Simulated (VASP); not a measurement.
# Sr2NCl (R-3m) in VASP: single point with PBE

Aim: the single point of Sr2NCl with PBE.

All numbers are computed with VASP 6.6.1; they aren't measurements. Logs are shortened: lines on timing, memory, paths and dates and some standing lists are left out, and cuts for length are marked.

## Step 1: The structure

It takes space group R-3m (No. 166, trigonal). Conventional cell: a = 3.889 Å, b = 3.889 Å, c = 20.898 Å, α = 90.00°, β = 90.00°, γ = 120.00°. Sr (site symmetry 3m) has 3 N at 2.61 Å as nearest neighbours. N (site symmetry -3m) is surrounded by 6 Sr at 2.61 Å. Cl (site symmetry -3m) is surrounded by 6 Sr at 3.10 Å.

## Step 2: Single point, PBE

Contents of INCAR:

```
SYSTEM = Sr2NCl
ALGO = Fast ; EDIFF = 1E-6
ENCUT = 520 ; GGA = PE
ISIF = 2 ; ISMEAR = 0
LASPH = .TRUE. ; LCHARG = .TRUE.
LELF = .TRUE. ; LREAL = .FALSE.
LVHAR = .TRUE. ; LWAVE = .FALSE.
NBANDS = 24 ; NELM = 100
PREC = Accurate ; SIGMA = 0.1
```

Contents of KPOINTS:

```
k-points
0
G
  6 6 6
  0 0 0
```

Contents of POSCAR:

```
Sr2NCl
1.0
    1.9442986176      1.1225413302      6.9659000000
   -1.9442986176      1.1225413302      6.9659000000
    0.0000000000     -2.2450826605      6.9659000000
Sr N Cl
2 1 1
Direct
    0.2308000000      0.2308000000      0.2308000000
    0.7692000000      0.7692000000      0.7692000000
    0.5000000000      0.5000000000      0.5000000000
    0.0000000000      0.0000000000      0.0000000000
```

Potentials or basis: VASP PAW PBE potentials, release 64 (Sr_sv, N, Cl).

Launch:

```sh
cat potpaw_PBE.64/Sr_sv/POTCAR potpaw_PBE.64/N/POTCAR potpaw_PBE.64/Cl/POTCAR > POTCAR
mpirun -np 1 vasp_std > vasp.out
```

OUTCAR:

```text
SYSTEM = Sr2NCl
   EDIFF = 1E-6
   ENCUT = 520
   GGA = PE
   ISIF = 2
   ISMEAR = 0
   LASPH = .TRUE.
   LREAL = .FALSE.
   NELM = 100
   PREC = Accurate

 ion  position               nearest neighbor table
   1  0.231  0.231  0.231-   3 2.61   3 2.61   3 2.61   4 3.10   4 3.10   4 3.10   2 3.50   2 3.50
                             2 3.50   2 4.84   2 4.84   2 4.84
   2  0.769  0.769  0.769-   3 2.61   3 2.61   3 2.61   4 3.10   4 3.10   4 3.10   1 3.50   1 3.50
                             1 3.50   1 4.84   1 4.84   1 4.84
   3  0.500  0.500  0.500-   1 2.61   2 2.61   1 2.61   1 2.61   2 2.61   2 2.61
   4  0.000  0.000  0.000-   2 3.10   1 3.10   2 3.10   2 3.10   1 3.10   1 3.10

  LATTYP: Found a trigonal (rhomboedric) cell.
 ALAT       =     7.3187539214
 COS(alpha) =     0.8588497537

  Lattice vectors:

 A1 = (   1.9442986176,   1.1225413302,   6.9659000000)
 A2 = (  -1.9442986176,   1.1225413302,   6.9659000000)
 A3 = (   0.0000000000,  -2.2450826605,   6.9659000000)

Analysis of symmetry for initial positions (statically):
=====================================================================
 Subroutine PRICEL returns:
 Original cell was already a primitive cell.

 Routine SETGRP: Setting up the symmetry group for a
 trigonal (rhombohedral) supercell.

 Subroutine GETGRP returns: Found 12 space group operations
 (whereof 12 operations were pure point group operations)
 out of a pool of 12 trial point group operations.

The static configuration has the point symmetry D_3d.

Analysis of symmetry for dynamics (positions and initial velocities):
=====================================================================
 Subroutine PRICEL returns:
 Original cell was already a primitive cell.

 Routine SETGRP: Setting up the symmetry group for a
 trigonal (rhombohedral) supercell.

 Subroutine GETGRP returns: Found 12 space group operations
 (whereof 12 operations were pure point group operations)
 out of a pool of 12 trial point group operations.

The dynamic configuration has the point symmetry D_3d.

 Subroutine INISYM returns: Found 12 space group operations
 (whereof 12 operations are pure point group operations),
 and found     1 'primitive' translations

----------------------------------------------------------------------------------------

                                     Primitive cell

  volume of cell :      91.2208

  direct lattice vectors                    reciprocal lattice vectors
     1.944298618  1.122541330  6.965900000     0.257162143  0.148472633  0.047852156
    -1.944298618  1.122541330  6.965900000    -0.257162143  0.148472633  0.047852156
     0.000000000 -2.245082661  6.965900000     0.000000000 -0.296945265  0.047852156

  length of vectors
     7.318753921  7.318753921  7.318753921     0.300776195  0.300776195  0.300776195

  position of ions in fractional coordinates (direct lattice)
     0.230800000  0.230800000  0.230800000
     0.769200000  0.769200000  0.769200000
     0.500000000  0.500000000  0.500000000
     0.000000000  0.000000000  0.000000000

  ion indices of the primitive-cell ions
   primitive index   ion index
                 1           1
                 2           2
                 3           3
                 4           4

----------------------------------------------------------------------------------------

 KPOINTS: k-points

Automatic generation of k-mesh.
 Grid dimensions read from file:
 generate k-points for:    6    6    6

 Generating k-lattice:

  Cartesian coordinates                     Fractional coordinates (reciprocal lattice)
     0.042860357  0.024745439  0.007975359     0.166666667 -0.000000000  0.000000000
    -0.042860357  0.024745439  0.007975359    -0.000000000  0.166666667  0.000000000
     0.000000000 -0.049490878  0.007975359    -0.000000000 -0.000000000  0.166666667

  Length of vectors
     0.050129366  0.050129366  0.050129366

  Shift w.r.t. Gamma in fractional coordinates (k-lattice)
     0.000000000  0.000000000  0.000000000

 Subroutine IBZKPT returns following result:
 ===========================================

 Found     32 irreducible k-points:

 Following reciprocal coordinates:
            Coordinates               Weight
  0.000000  0.000000  0.000000      1.000000
  0.166667  0.000000  0.000000      6.000000
  0.333333  0.000000  0.000000      6.000000
  0.500000  0.000000  0.000000      3.000000
  0.166667  0.166667  0.000000      6.000000
  0.333333  0.166667  0.000000     12.000000
[... 16 lines left out ...]
  0.500000  0.500000  0.166667      6.000000
 -0.333333  0.500000  0.166667     12.000000
 [... further k-points ...]
   k-points           NKPTS =     32   k-points in BZ     NKDIM =     32   number of bands    NBANDS=     24
   number of dos      NEDOS =    301   number of ions     NIONS =      4
   total plane-waves  NPLWV = 157464
   dimension x,y,z NGX =    54 NGY =   54 NGZ =   54
   dimension x,y,z NGXF=   108 NGYF=  108 NGZF=  108
   ions per type =               2   1   1
   NGX,Y,Z   is equivalent  to a cutoff of  12.27, 12.27, 12.27 a.u.
   NGXF,Y,Z  is equivalent  to a cutoff of  24.53, 24.53, 24.53 a.u.
 SYSTEM =  Sr2NCl
   PREC   = accura    normal or accurate (medium, high low for compatibility)
   ISTART =      0    job   : 0-new  1-cont  2-samecut
   ICHARG =      2    charge: 1-file 2-atom 10-const
   ISPIN  =      1    spin polarized calculation?
   LNONCOLLINEAR =      F non collinear calculations
   LSORBIT =      F    spin-orbit coupling
   LASPH  =      T    aspherical Exc in radial PAW
   ENCUT  =  520.0 eV  38.22 Ry    6.18 a.u.  13.61 13.61 13.61*2*pi/ulx,y,z
   NELM   =    100;   NELMIN=  2; NELMDL= -5     # of ELM steps
   EDIFF  = 0.1E-05   stopping-criterion for ELM
   LREAL  =      F    real-space projection
   EDIFFG = 0.1E-04   stopping-criterion for IOM
   NSW    =      0    number of steps for IOM
   IBRION =     -1    ionic relax: 0-MD 1-quasi-New 2-CG
   NFREE  =      0    steps in history (QN), initial steepest desc. (CG)
   ISIF   =      2    stress and relaxation
   ISYM   =      2    0-nonsym 1-usesym 2-fastsym
   POTIM  = 0.5000    time-step for ionic-motion
   TEBEG  =    0.0;   TEEND  =   0.0 temperature during run
   PSTRESS=    0.0 pullay stress
   NELECT =      32.0000    total number of electrons
   NUPDOWN=      -1.0000    fix difference up-down
   EMIN   =  10.00;   EMAX   =-10.00  energy-range for DOS
   EFERMI =   0.00;   METHOD = LEGACY
   ISMEAR =     0;   SIGMA  =   0.10  broadening in eV -4-tet -1-fermi 0-gaus
   EFERMI_NEDOS =   21; number of points for ismear=-14 and -15
   IALGO  =     68    algorithm
   IMIX   =      4    mixing-type and parameters
     AMIX     =   0.40;   BMIX     =  1.00
     AMIX_MAG =   1.60;   BMIX_MAG =  1.00
  volume/ion in A,a.u.               =      22.81       153.90
  Fermi-wavevector in a.u.,A,eV,Ry     =   1.154588  2.181854 18.137553  1.333073
  Thomas-Fermi vector in A             =   2.291223
   LORBIT       =      0    0 simple, 1 ext, 2 COOP (PROOUT), +10 PAW based schemes
   GGA     = PE    functional components
   LHFCALC =     F    Hartree Fock is set to
   AEXX    =    0.0000 exact exchange contribution
   IVDW    =     0    specifies the selected vdW correction
   LEPSILON=     F    determine dielectric tensor
   LRPA    =     F    only Hartree local field effects (RPA)
 non-spin polarized calculation
 RMM-DIIS sequential band-by-band and
 Gauss-broadening in eV      SIGMA  =   0.10
  energy-cutoff  :      520.00
  volume of cell :       91.22
 maximum number of plane-waves:      2472
   NGX = 27   NGY = 27   NGZ = 27

 number of electron      32.0000001 magnetization

 Free energy of the ion-electron system (eV)
  ---------------------------------------------------
  ext. energy  EPLUGINS =         0.00000000
  ---------------------------------------------------
  free energy    TOTEN  =       -19.13117317 eV

  energy without entropy =      -19.13117317  energy(sigma->0) =      -19.13117317

 E-fermi :   3.3568     XC(G=0):  -9.2357

 val. band max:        2.9332850260   @ k =   0.5000   0.5000   0.0000
 cond. band min:       4.7759438400   @ k =   0.5000   0.5000   0.0000
 fundamental gap:      1.8426588139
 Fermi energy:         3.3568386004

 k-point     1 :       0.0000    0.0000    0.0000
  band No.  band energies     occupation
      1     -31.0099      2.00000
      2     -30.9174      2.00000
      3     -14.1835      2.00000
      4     -12.8888      2.00000
      5     -12.8888      2.00000
      6     -12.8801      2.00000
[... 16 lines left out ...]
     23       8.5108      0.00000
     24       9.0301      0.00000

 k-point     2 :       0.1667    0.0000    0.0000
  band No.  band energies     occupation
      1     -30.9948      2.00000
      2     -30.9135      2.00000
      3     -14.0581      2.00000
      4     -13.2192      2.00000
      5     -13.0690      2.00000
      6     -12.9330      2.00000
[... 16 lines left out ...]
     23       8.6167      0.00000
     24       9.6775      0.00000

 k-point     3 :       0.3333    0.0000    0.0000
  band No.  band energies     occupation
      1     -30.9610      2.00000
      2     -30.9089      2.00000
      3     -13.8027      2.00000
      4     -13.5265      2.00000
      5     -13.3145      2.00000
      6     -13.0101      2.00000
[... 16 lines left out ...]
     23       9.5276      0.00000
     24      10.0693      0.00000
[... 514 lines left out ...]
 k-point    23 :       0.5000    0.5000    0.1667
  band No.  band energies     occupation
      1     -30.9603      2.00000
      2     -30.9096      2.00000
      3     -13.9187      2.00000
      4     -13.5035      2.00000
      5     -13.0322      2.00000
      6     -13.0186      2.00000
[... 16 lines left out ...]
     23       9.3464      0.00000
     24       9.8309      0.00000

 k-point    24 :      -0.3333    0.5000    0.1667
  band No.  band energies     occupation
      1     -30.9398      2.00000
      2     -30.9108      2.00000
      3     -13.8857      2.00000
      4     -13.4757      2.00000
      5     -13.2105      2.00000
      6     -12.9993      2.00000
[... 16 lines left out ...]
     23      10.0123      0.00000
     24      10.3301      0.00000

 [... further k-points ...]

------------------------ aborting loop because EDIFF is reached ----------------------------------------

  FORCE on cell =-STRESS in cart. coord.  units (eV):
  Direction    XX          YY          ZZ          XY          YZ          ZX
  --------------------------------------------------------------------------------------
  -------------------------------------------------------------------------------------
  Total        0.7770340      0.7770340      1.2044585      0.0000000     -0.0000000      0.0000000
  in kB       13.6476170     13.6476170     21.1547856      0.0000000     -0.0000000      0.0000000
  external PRESSURE =      16.1500066 kB  Pullay stress =       0.0000000 kB

 VOLUME and BASIS-vectors are now :
 -----------------------------------------------------------------------------
  energy-cutoff  :      520.00
  volume of cell :       91.22
      direct lattice vectors                 reciprocal lattice vectors
     1.944298618  1.122541330  6.965900000     0.257162143  0.148472633  0.047852156
    -1.944298618  1.122541330  6.965900000    -0.257162143  0.148472633  0.047852156
     0.000000000 -2.245082661  6.965900000     0.000000000 -0.296945265  0.047852156

 POSITION                                       TOTAL-FORCE (eV/Angst)
 -----------------------------------------------------------------------------------
      0.00000     -0.00000      4.82319         0.000000      0.000000     -0.041889
      0.00000     -0.00000     16.07451         0.000000     -0.000000      0.041889
      0.00000     -0.00000     10.44885         0.000000     -0.000000      0.000000
      0.00000      0.00000      0.00000         0.000000     -0.000000      0.000000
 -----------------------------------------------------------------------------------
    total drift:                               -0.000000     -0.000000      0.000000

  FREE ENERGIE OF THE ION-ELECTRON SYSTEM (eV)
  ---------------------------------------------------
  free  energy   TOTEN  =       -19.1311731705 eV

  energy  without entropy=      -19.1311731705  energy(sigma->0) =      -19.13117317
```

It took 9.8 min on 1 thread of Intel Xeon Platinum 8488C (Sapphire Rapids), shared host; peak memory 0.43 GiB.

Results:

- Free energy: -19.1312 eV
- Pressure: 1.6 GPa
- Largest force: 0.042 eV/Å
- Band gap on the k mesh: 1.84 eV, direct

Forces in eV/Å, atoms in the order of the input:
```
Sr   0.000  0.000 -0.042
Sr   0.000  0.000  0.042
N    0.000  0.000  0.000
Cl   0.000  0.000  0.000
```

A k mesh can miss the band edges. As with any semilocal functional, this PBE gap is likely too small.
